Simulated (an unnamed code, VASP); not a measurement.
# Cross-check of HfN between VASP and the unnamed code, part 2 of 2

One calculation is typed for both programs; each brings its own data sets. How far apart do they land? The cell is taken from a series of runs on this material, whose earlier steps may have relaxed, scaled, displaced or heated it; both programs get it as it stands.

VASP 6.6.1 and the unnamed code.

So far: Set-up; VASP: zone-centre phonons, PBEsol.

## (3) the unnamed code: zone-centre phonons, PBEsol

Level of this step: the unnamed code beside VASP: Kohn-Sham DFT, plane waves, PBEsol (unnamed code).

The unnamed code runs on its default PAW (the set named soft_2) files.

The same cell, functional, mesh and smearing now go to the unnamed code, which takes its cutoff from its data sets.

input.yaml reads:

```yaml
crystal:
  lattice:
    - [0.0, 2.4333767295, 2.4333767295]
    - [2.4333767295, 0.0, 2.4333767295]
    - [2.4333767295, 2.4333767295, 0.0]
  atoms:
    - { symbol: Hf, position: [0.0, 0.0, 0.0] }
    - { symbol: "N", position: [0.75, 0.75, 0.75] }
kpoints:
  mp_grid: { grid: [16, 16, 16] }
hamiltonian:
  xc: pbesol
scf:
  occupations: { method: methfessel_paxton, width: 0.15 }
output:
  eigenvalues: true
phonons:
  method: dfpt
  qmesh: [4, 4, 4]
  temperatures: { t_max: 1000, t_step: 50 }
  qpath:
    path:
      - [[0.0, 0.0, 0.0], [-0.5, -0.5, 0.0], [-0.375, -0.375, 0.25]]
      - [[-0.375, 0.0, 0.375], [0.0, 0.0, 0.0], [0.0, 0.0, 0.5], [-0.5, -0.25, 0.25], [-0.5, -0.5, 0.0]]
    npoints: 10
```

Run with:

```sh
> dft run input.yaml --threads 4 --pin off --max-ram 7168MiB --backend cpu --events-out ev --progress --plain --runs-dir out
```

Numbers of over 12 decimals in the logs are rounded to 6 here.

What it wrote:

```text
Engine: dft, aarch64-unknown-linux-gnu
Pseudopotentials: kind: paw
Pseudopotential: Hf, paw, valence charge 26, recommended cutoff 420 eV (normal), Hf.paw
Pseudopotential: N, paw, valence charge 5, recommended cutoff 420 eV (normal), N.paw
Functional definition: PBEsol
  exchange = pbesol_x
  correlation = pbesol_c
Crystal: 2 atoms, lattice volume = 28.818 Å³
Basis set: ecut = 420 eV, 537 PW (Γ), exchange–correlation on 48×48×48 points (8 copies of the dense FFT grid, shifted against one another)
Bands: 20, of which v1, the nominal top of the filled ones, is band 16 counted from 1 (15 counted from 0)
Symmetry: 24 space group operations
k-points: 145 of 4096 (time reversal used)
Non-local potential: Hf, projectors of the file, l = 0: 3, l = 1: 2, l = 2: 2, l = 3: 3
Non-local potential: N, projectors of the file, l = 0: 2, l = 1: 2, l = 2: 1
PAW form: soft (Blöchl's): semilocal exchange-correlation on the pseudo side does not see the compensation charge
PAW frozen core: Hf, regenerated for the run's functional, and the local potential with it (the file was generated under x = pbe(κ = 0.804, μ = 0.219515), c = pbe(β = 0.066725))
PAW frozen core: N, regenerated for the run's functional, and the local potential with it (the file was generated under x = pbe(κ = 0.804, μ = 0.219515), c = pbe(β = 0.066725))
PAW one-centre angular grid: Hf, 590 points (default); XC on 64 Gauss nodes
PAW one-centre angular grid: N, 110 points (default); XC on 64 Gauss nodes
Initial density: superposition of atomic densities (neutral atoms: chi_scale 0, normalization atom), corrected by the library's trained network
Initial wavefunctions: pseudopotential atomic-orbital guess
Functional: x = pbesol(κ = 0.804, μ = 0.123457), c = pbesol(β = 0.046)
SCF iter   1: F=—  HF=-15979.591002 eV  |F-HF|=—  |Δ(HF+E_count)|=         —  Δρ=1.66e-2  dr2=8.41e-2  ethr=1.77e-3  ⟨swp⟩=4.3  Hψ=11227  notcnv=0
preconditioner: auto → Kerker (q_TF=auto, 2.762 Å⁻¹)  [metal: Δε(μ)=0.052 eV  Ē_g=18.374 eV  σ=0.150 eV  W_gap=0.28  n_scr=14 (ndim 8)  ℏωp=37.3 eV  f_vac=0.003  D(μ)=0.53/eV (n_scr^D=0)]
SCF iter   2: F=—  HF=-15979.571499 eV  |F-HF|=—  |Δ(HF+E_count)|=   1.95e-2  S|Δr|=    0.00e0  Δρ=3.28e-3  dr2=3.11e-3  ethr=2.71e-4  ⟨swp⟩=1.5  Hψ=4202  notcnv=0  defer=16
preconditioner: auto → none  [insulator: Δε(μ)=0.103 eV  Ē_g=18.375 eV  σ=0.150 eV  W_gap=0.54  n_scr=14 (ndim 8)  ℏωp=37.3 eV  f_vac=0.006  D(μ)=0.55/eV (n_scr^D=0)  ε∞_Penn≈5.1]
SCF iter   3: F=—  HF=-15979.571286 eV  |F-HF|=—  |Δ(HF+E_count)|=   2.13e-4  S|Δr|=    0.00e0  Δρ=1.16e-3  dr2=1.84e-4  ethr=1.00e-5  ⟨swp⟩=2.5  Hψ=4468  notcnv=0  defer=16
SCF iter   4: F=—  HF=-15979.571394 eV  |F-HF|=—  |Δ(HF+E_count)|=   1.07e-4  S|Δr|=    0.00e0  Δρ=4.35e-4  dr2=3.13e-5  ethr=5.94e-7  ⟨swp⟩=2.0  Hψ=5117  notcnv=0  defer=16
SCF iter   5: F=—  HF=-15979.571373 eV  |F-HF|=—  |Δ(HF+E_count)|=   2.04e-5  S|Δr|=    0.00e0  Δρ=7.51e-5  dr2=8.31e-7  ethr=1.01e-7  ⟨swp⟩=2.0  Hψ=5117  notcnv=0  defer=16
SCF iter   6: F=—  HF=-15979.571371 eV  |F-HF|=—  |Δ(HF+E_count)|=   2.64e-6  S|Δr|=    0.00e0  Δρ=1.26e-5  dr2=2.94e-8  ethr=2.68e-9  ⟨swp⟩=2.0  Hψ=4568  notcnv=0  defer=16
SCF iter   7: F=—  HF=-15979.571371 eV  |F-HF|=—  |Δ(HF+E_count)|=   9.18e-9  S|Δr|=    0.00e0  Δρ=2.83e-6  dr2=1.24e-9  ethr=9.48e-11  ⟨swp⟩=2.0  Hψ=4731  notcnv=0  defer=16
SCF iter   8: F=—  HF=-15979.571371 eV  |F-HF|=—  |Δ(HF+E_count)|=  6.48e-10  S|Δr|=    0.00e0  Δρ=3.93e-7  dr2=3.11e-11  ethr=4.01e-12  ⟨swp⟩=2.0  Hψ=5054  notcnv=0  defer=16
SCF iter   9: F=-15979.571371 eV  HF=-15979.571371 eV  |F-HF|=0.00e0  |Δ(HF+E_count)|=  1.09e-11  S|Δr|=    0.00e0  Δρ=3.10e-8  dr2=1.78e-13  ethr=1.00e-12  ⟨swp⟩=6.5  Hψ=13342  notcnv=0
SCF 1 converged in 9 iterations: F = -15979.571371 eV  dr2 = 1.78e-13
  greatest PAW one-centre occupation: 0.998 electrons in one spin orbital (limit 2), on the Hf atom at site 0 (counted from 0), in its partial waves of l = 3
phonons: the bands overlap, so this run is a metal and interpolates without the dipole-dipole term. If the crystal is really an insulator or semiconductor, its LO-TO splitting is missing
NSCF: frozen V_eff on 145 k-points
NSCF: frozen V_eff on 349 k-points
DFPT response loops at q = (0, 0, 0) (fractional): preconditioner auto → Kerker (q_TF=auto, 2.762 Å⁻¹) (partly filled bands, converged f_vac=0.009); β = 1.00, the filter's whole step (`scf.mixing.beta` (0.50) is not read by the response loops under this deck's `scf.mixing.preconditioner`; to damp them name `kerker` or `kerker_dos`, under which they read `scf.mixing.beta`, and type it under 1.00, their step now; both keys bind the ground state too); Broyden in place of MSR1
NSCF: frozen V_eff on 4352 k-points
DFPT response loops at q = (0, 0, 0.25) (fractional): mixed as the last ones told, above
NSCF: frozen V_eff on 2196 k-points
DFPT response loops at q = (0, 0, -0.5) (fractional): mixed as the last ones told, above
NSCF: frozen V_eff on 2320 k-points
DFPT response loops at q = (0, 0.25, 0.25) (fractional): mixed as the last ones told, above
NSCF: frozen V_eff on 8192 k-points
DFPT response loops at q = (0, 0.25, -0.5) (fractional): mixed as the last ones told, above
phonons.qmesh, q = [0.0000, 0.2500, -0.5000]: its response loops start from zero, take more passes and end by a threshold: the memory limit or budget leaves too little room for the subspace of the ground state's own states beside the solves, or none could be made (phonons.method)
NSCF: frozen V_eff on 4352 k-points
DFPT response loops at q = (0, 0.25, -0.25) (fractional): mixed as the last ones told, above
NSCF: frozen V_eff on 1242 k-points
DFPT response loops at q = (0, -0.5, -0.5) (fractional): mixed as the last ones told, above
NSCF: frozen V_eff on 2320 k-points
DFPT response loops at q = (0.25, -0.5, -0.25) (fractional): mixed as the last ones told, above
SCF converged after 9 iterations
Stability not checked: this state was not tested for a lower state beside it, because cold or Methfessel-Paxton smearing, or corrected tetrahedra, fill the levels in a way that the test cannot read (fill_not_monotonic; see scf.lower_state_search)
Free energy (F): -15979.571371 eV
Harris-Foulkes:  -15979.571371 eV  (|F-HF|=0.00e0)
Internal energy: -15979.572018 eV  (E = F + TS)
E sigma→0 (E₀):  -15979.571532 eV
Entropy (-TS):   0.000647 eV (0.324 meV/atom)
Fermi energy:    18.194681 eV
--- Per-component energies (eV) ---
  E_band       = 18.214336
  E_kinetic    = 554.712551
  E_local      = -5583.721057  (includes V_loc(G=0)·N_el)
  E_nonlocal   = -1191.949010
  E_hartree    = 2590.931398
  E_xc         = -357.461641
  E_vxc        = -342.335757  (∫ρ·V_xc dr)
  E_paw        = -6930.166169  (= ΣΔE_a)
  E_vpaw       = 1399.644696  (= ΣTr[D̂ρ^β])
  E_aug_tail   = 0.000091  (compensation charges beyond the density's cutoff)
  E_ewald      = -5063.197372
  E_core_change = 1.279190  (= ΣΔE_core)
  E_smearing   = 0.000647  (= −TS)
  E_closure    = 0.000000  (closes the sum)
  Σ components = -15979.571371   (vs F -15979.571371, Δ=0.00e0)
--- Band table (eV; the first three rows and the last of 145) ---
  k-point 0: bands = [... 12 lower, 12.6252, 12.6252, 12.6252, 17.5887, 20.4499, 20.4499, 24.9536, 24.9536]
  k-point 1: bands = [... 12 lower, 12.5318, 12.6560, 12.6560, 17.8074, 20.3768, 20.3768, 24.8402, 25.0603]
  k-point 2: bands = [... 12 lower, 12.3199, 12.7415, 12.7415, 18.3773, 20.2126, 20.2126, 24.5564, 25.2930]
  k-point 144: bands = [... 12 lower, 12.4191, 13.0512, 14.6112, 16.8741, 19.5964, 21.8830, 23.4017, 24.9722]
--- Phonons (Γ-DFPT): 2 representative perturbations + reference (Σ response iterations 6) ---
  ASR residual: 2.273e-5 → 0.000e0 eV/Å²; symmetrization residual: 9.672e-7 eV/Å²
  ASR residual per site (eV/Å²): 2.14e-5 2.27e-5
  Γ frequencies (cm⁻¹): 0.00 0.00 0.00 523.74 523.74 523.74
--- Phonons (arbitrary-q DFPT): 8 irreducible q on the 4×4×4 mesh ---
  q = [0.0000, 0.0000, 0.0000] (star 1, of the zone-centre solve; hermiticity 1.48e-7, symmetrization 1.39e-12): -0.00 -0.00 0.00 523.74 523.74 523.74
  q = [0.0000, 0.0000, 0.2500] (star 8, 2 solved perturbations on 2176 of 4096 k-point pairs; hermiticity 3.40e-8, symmetrization 6.60e-13): 71.46 71.46 136.54 498.52 513.65 513.65
  q = [0.0000, 0.0000, -0.5000] (star 4, 2 solved perturbations on 1098 of 4096 k-point pairs; hermiticity 2.68e-5, symmetrization 1.29e-5): 98.21 98.21 175.89 512.17 512.17 530.12
  q = [0.0000, 0.2500, 0.2500] (star 6, 4 solved perturbations in 3616 linear systems a pass and spin channel, the states on 1160 of 4096 k-point pairs; hermiticity 1.67e-7, symmetrization 4.25e-13): 87.73 87.73 136.69 508.56 508.56 510.69
  q = [0.0000, 0.2500, -0.5000] (star 24, 4 solved perturbations in 12544 linear systems a pass and spin channel, the states on 4096 of 4096 k-point pairs; hermiticity 2.87e-7, symmetrization 8.29e-13): 90.49 110.47 185.43 505.92 513.31 559.84
  q = [0.0000, 0.2500, -0.2500] (star 12, 4 solved perturbations in 6672 linear systems a pass and spin channel, the states on 2176 of 4096 k-point pairs; hermiticity 5.03e-8, symmetrization 1.14e-12): 79.22 97.21 180.87 514.25 519.74 532.18
  q = [0.0000, -0.5000, -0.5000] (star 3, 4 solved perturbations in 1940 linear systems a pass and spin channel, the states on 621 of 4096 k-point pairs; hermiticity 1.48e-7, symmetrization 1.82e-8): 121.62 121.62 177.55 504.52 504.52 613.66
  q = [0.2500, -0.5000, -0.2500] (star 6, 4 solved perturbations in 3498 linear systems a pass and spin channel, the states on 1160 of 4096 k-point pairs; hermiticity 3.40e-5, symmetrization 4.08e-6): 77.57 135.96 196.91 503.17 523.78 588.76
  sum rule: each row above includes the acoustic sum rule's correction from the zone centre's row sums; it moved no ω² by more than (0.66 cm⁻¹)²
  mesh force constants: q→R imaginary residual 5.13e-18; ASR residual 2.273e-5 → 0.000e0 eV/Å²; symmetrization residual 8.882e-15 eV/Å²
  interpolated dispersion: 62 rows × 6 modes
  density of states and harmonic sums: on the 24×24×24 q-mesh, interpolated from the force constants of a 4×4×4 supercell (no non-analytic term)
  largest difference from the sums on the solved wave vectors: F 1.23e-2 eV, S 1.63e-5 and C_V 4.03e-6 eV/K
  zero-point energy: 0.119513 eV/cell   skipped modes (ω ≤ 0): 3   left out of the sums: 3.62e-5 of the cell's modes: C_V's classical limit lies that fraction below 3 k_B per atom; for a crystal, a wire or a layer, F and S can be off by more, and a phonons.interpolated_qmesh denser along its periods is the remedy for the sampling
```

Run time: 12 min. Hardware: 4 threads of Arm Neoverse V2, shared host.

Reading the cycles: dr2 is the Hartree energy of the density residual (eV), the measure of convergence; HF is the Harris–Foulkes estimate of the energy, which meets the free energy F at convergence.

## (4) Differences

Known differences besides the potentials themselves: VASP's run holds the zone centre alone; the data sets hold 31 valence electrons in the unnamed code (on its default PAW (the set named soft_2) files) and 15 in VASP; the cutoff is 420 eV in the unnamed code and 600 eV in VASP; the unnamed code makes its cores anew for this functional, VASP keeps those of its PBE data sets. Total energies have different zeros and are not compared.

Both answers:

```csv
quantity,unnamed code,VASP,difference
optical mode 1 to 3 (cm⁻¹),523.7,524.7,-0.18 %
```

Modes are paired by rising frequency, not by their patterns, so a pair may set unlike modes beside each other; they are those without the splitting of longitudinal modes.

## (5) Outcome

```json
{
 "r.m.s. difference of the optical zone-centre modes, each program's sorted by frequency (zone-centre phonons, PBEsol)": "0.92 cm⁻¹"
}
```

What this shows: The r.m.s. difference of the optical zone-centre modes, each program's sorted by frequency is 0.92 cm⁻¹ (zone-centre phonons, PBEsol). The data sets hold unlike numbers of valence electrons (31 in the unnamed code and 15 in VASP), so part of the differences may come from the potentials. How closely two codes agree says nothing of how well the functional describes the real material.

[Lines on the potential files, build, host, timing and source positions are cut from VASP's logs without a mark.]

[Logs are printed without paths, hosts, clocks, repeated set-up lines and the standing remarks that a program may print on its own settings, such as how far it seeks lower states.]

[Hosts, paths, dates, database ids (printed as entryN), source tags and the programs' standing remarks are cut or masked in the printed files.]

[VASP runs that did not converge can be left out without a line of their own.]
